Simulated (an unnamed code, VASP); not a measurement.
# Cross-check of HfO2 between VASP and the unnamed code, part 3 of 3

One calculation is typed for both programs; each brings its own data sets and cutoff. How far apart do they land? The cell is taken from a series of VASP runs on this material, whose earlier steps may have relaxed, scaled or displaced it; both programs get it as it stands.

VASP 6.6.1 and the unnamed code.

So far: The structure; the unnamed code: elastic constants, PBEsol; VASP: elastic constants, PBEsol; Comparison.

## (5) VASP: zone-centre phonons, PBEsol

Level of this step: PBEsol; plane waves and PAW (Hf_pv, O) (VASP).

Second derivatives magnify differences that forces hide, and they need a tight electronic threshold.

Input file INCAR:

```
SYSTEM = HfO2
PREC = Accurate
ENCUT = 560
EDIFF = 1E-08
NELM = 100
ISMEAR = 0
SIGMA = 0.03
LREAL = .FALSE.
ALGO = Normal
GGA = PS
NBANDS = 17
LASPH = .TRUE.
LORBIT = 11
LWAVE = .FALSE.
LCHARG = .FALSE.
KPAR = 4
IBRION = 8
LEPSILON = .TRUE.
LPEAD = .TRUE.
ISIF = 2
```

Input file POSCAR:

```
HfO2
1.0
    0.0000000000      2.5098606959      2.5098606959
    2.5098606959      0.0000000000      2.5098606959
    2.5098606959      2.5098606959      0.0000000000
Hf O
1 2
Direct
    0.0000000000      0.0000000000      0.0000000000
    0.7500000000      0.7500000000      0.7500000000
    0.2500000000      0.2500000000      0.2500000000
```

Input file KPOINTS:

```
Automatic mesh
0
Gamma
14 14 14
0 0 0
```

Potentials, in the order of the species: Hf_pv and O (PBE family, release 64).

Started as:

```bash
$ mpirun -np 4 vasp_std
```

Numbers of over 12 decimals in the logs are rounded to 6 here.

The log of the run:

```text
[banner, memory and clock lines left out]
running    4 mpi-ranks, on    1 nodes
[...]
[... a notice as in an earlier step ...]

 LDA part: xc-table for (Slater+PW92), standard interpolation
 POSCAR, INCAR and KPOINTS ok, starting setup
[...]
entering main loop
       N       E                     dE             d eps       ncg     rms          rms(c)
DAV:   1     0.975160228599E+02    0.97516E+02   -0.13299E+04  3536   0.136E+03
DAV:   2    -0.328457978154E+02   -0.13036E+03   -0.12680E+03  4693   0.309E+02
DAV:   3    -0.368252999819E+02   -0.39795E+01   -0.39685E+01  3986   0.489E+01
DAV:   4    -0.368487074523E+02   -0.23407E-01   -0.23402E-01  4675   0.412E+00
[...]
DAV:  13    -0.316387719170E+02   -0.45706E-06   -0.73886E-07  4621   0.737E-03    0.783E-03
DAV:  14    -0.316387719846E+02   -0.67656E-07   -0.39012E-08  4005   0.159E-03    0.243E-04
DAV:  15    -0.316387719842E+02    0.42883E-09   -0.65738E-09  2663   0.617E-04
   1 F= -.31638772E+02 E0= -.31638772E+02  d E =-.105604E-32
[...]
RMM:  15    -0.223689589044E+00   -0.89176E-09   -0.80418E-08 12076   0.190E-05    0.273E-06
 first order change of Fermi-energy   0.15274E+00
 force on displaced ion       1 direction 1 :  -6.130   0.000   0.000
 Born effective charge ion    1 direction 1 :   5.528   0.000   0.000
 Linear response progress:
  Degree of freedom:   2/  2
       N       E                     dE             d eps       ncg     rms          rms(c)
RMM:   1    -0.374857928679E+00   -0.37486E+00    0.22632E-01 31320   0.378E+00
RMM:   2    -0.362727538544E+00    0.12130E-01   -0.11577E-02 22542   0.701E-01    0.717E-01
RMM:   3    -0.364095031663E+00   -0.13675E-02   -0.86981E-04 21546   0.183E-01    0.435E-01
RMM:   4    -0.366309000281E+00   -0.22140E-02   -0.71884E-04 21772   0.177E-01    0.464E-02
[...]
RMM:  10    -0.366015598093E+00   -0.29537E-06   -0.16289E-09 27521   0.104E-04    0.497E-04
RMM:  11    -0.366015386215E+00    0.21188E-06    0.51492E-09 28043   0.482E-05    0.530E-04
RMM:  12    -0.366015389907E+00   -0.36912E-08   -0.19489E-09 28570   0.242E-05    0.101E-04
 first order change of Fermi-energy   0.42970E-01
 force on displaced ion       2 direction 1 : -11.765  -0.000  -0.000
 Born effective charge ion    2 direction 1 :  -2.764   0.000   0.000
 Born effective charges drift removed
 Linear response finished
```

Parts of OUTCAR (step 5):

```text
  Total        0.0006610      0.0006610      0.0006610      0.0000000      0.0000000      0.0000000
  in kB        0.0334925      0.0334925      0.0334925      0.0000000      0.0000000      0.0000000
  external PRESSURE =       0.0334925 kB  Pullay stress =       0.0000000 kB

 POSITION                                       TOTAL-FORCE (eV/Angst)
 -----------------------------------------------------------------------------------
      0.00000      0.00000      0.00000        -0.000000      0.000000     -0.000000
      3.76479      3.76479      3.76479         0.000000      0.000000      0.000000
      1.25493      1.25493      1.25493        -0.000000     -0.000000     -0.000000
 -----------------------------------------------------------------------------------
    total drift:                                0.000000      0.000000      0.000000

 MACROSCOPIC STATIC DIELECTRIC TENSOR (including local field effects in DFT)
 ------------------------------------------------------
           5.313744     0.000000    -0.000000
           0.000000     5.313744    -0.000000
          -0.000000     0.000000     5.313744
 ------------------------------------------------------

 MACROSCOPIC STATIC DIELECTRIC TENSOR IONIC CONTRIBUTION
 ------------------------------------------------------
          28.555601    -0.000000    -0.000000
          -0.000000    28.555601     0.000000
          -0.000000     0.000000    28.555601
 ------------------------------------------------------

[... 2 further parts left out ...]
```

## (6) the unnamed code: zone-centre phonons, PBEsol

The same cell, functional and mesh now go to the unnamed code, which takes its cutoff from its data sets.

The cell is taken from a series of VASP runs on this material, whose earlier steps may have relaxed, scaled or displaced it; both programs get it as it stands.

Input file input.yaml:

```yaml
crystal:
  lattice:
    - [0.0, 2.5098606959, 2.5098606959]
    - [2.5098606959, 0.0, 2.5098606959]
    - [2.5098606959, 2.5098606959, 0.0]
  atoms:
    - { symbol: Hf, position: [0.0, 0.0, 0.0] }
    - { symbol: O, position: [0.75, 0.75, 0.75] }
    - { symbol: O, position: [0.25, 0.25, 0.25] }
hamiltonian:
  xc: pbesol
  pseudopotentials: { kind: paw }
kpoints:
  mp_grid: { grid: [14, 14, 14] }
scf:
  occupations: { method: fixed }
phonons:
  method: dfpt
  qpoints: [[0, 0, 0]]
  dielectric: true
  rigid_motions: translations
```

Started as:

```bash
$ dft run input.yaml --threads 4 --pin off --max-ram 9216MiB --backend cpu --events-out ev --progress --plain --runs-dir out
```

The log of the run:

```text
[...]
Crystal: 3 atoms, lattice volume = 31.621 Å³
Basis set: ecut = 420 eV, 609 PW (Γ), exchange–correlation on 48×48×48 points (8 copies of the dense FFT grid, shifted against one another)
Bands: 23, of which v1, the nominal top of the filled ones, is band 19 counted from 1 (18 counted from 0)
Symmetry: 48 space group operations
k-points: 428 of 2744 (irreducible under 4 space group operations, time reversal used)
[...]
ω (cm⁻¹)  modes    IR ((D/Å)²/amu)
        250.63      2            52.7180
        592.61      3             0.0000
        627.41      1            26.3590
--- Phonons (arbitrary-q DFPT): 1 explicit q-point ---
  q = [0, 0, 0] (of the zone-centre solve; hermiticity 4.00e-7, symmetrization 7.29e-8): -0.00 -0.00 0.00 250.63 250.63 250.63 592.61 592.61 592.61
  sum rule: each row above includes the acoustic sum rule's correction from the zone centre's row sums; it moved no ω² by more than (1.67 cm⁻¹)²
[key lines of the parts left out:]
SCF converged after 7 iterations
Free energy (F): -16725.067882 eV
Fermi energy:    16.526219 eV
```

Wall time 54 s (4 threads of Arm Neoverse V1, shared host); peak memory 1.4 GiB; 3.3 min of CPU time.

## (7) Comparison

What differs besides the data sets and the points named for the pairs above, as far as they apply: the cutoff is 420 eV in the unnamed code and 560 eV in VASP. Total energies have different zeros and are not compared.

Both answers:

```
                                     quantity  unnamed  VASP  difference
                                        ε∞ xx    5.37   5.31     +1.14 %
                                        ε∞ yy    5.37   5.31     +1.14 %
                                        ε∞ zz    5.37   5.31     +1.14 %
Born charge of Hf1 (mean of the diagonal) (e)    5.57   5.53       +0.04
 Born charge of O2 (mean of the diagonal) (e)   -2.78  -2.76       -0.02
                   optical mode 1 to 3 (cm⁻¹)   250.6  247.5     +1.25 %
                   optical mode 4 to 6 (cm⁻¹)   592.6  589.9     +0.46 %
```

Modes are paired by rising frequency and degeneracy, not by their patterns, so a pair may still set unlike modes beside each other.

## (8) Outcome

```yaml
difference_in_c12_elastic_constants_pbesol: 9.9 %
r_m_s_difference_of_the_optical_zone_centre_modes_each_program_s_sorted_by_frequency_zone_centre_phonons_pbesol: 2.9 cm⁻¹
difference_in_optical_mode_1_to_3_zone_centre_phonons_pbesol: +1.3 %
```

**Reading.** The difference in C12 is 9.9 % (elastic constants, PBEsol), beyond the 5 % picked in this series as the mark of a large difference. Among the rows given in per cent, the largest difference of the zone-centre phonons, PBEsol pair is in optical mode 1 to 3, +1.3 %. Such differences can come from data sets, numerical settings and the points named under the comparisons, not from the functional's error against experiment.

[Lines on the potential files, build, host, timing and source positions are cut from VASP's logs without a mark.]

[Logs are printed without paths, hosts, clocks, repeated set-up lines and the standing remarks that a program may print on its own settings, such as how far it seeks lower states.]

[Hosts, paths, dates, database ids (printed as entryN), source tags and the programs' standing remarks are cut or masked in the printed files.]
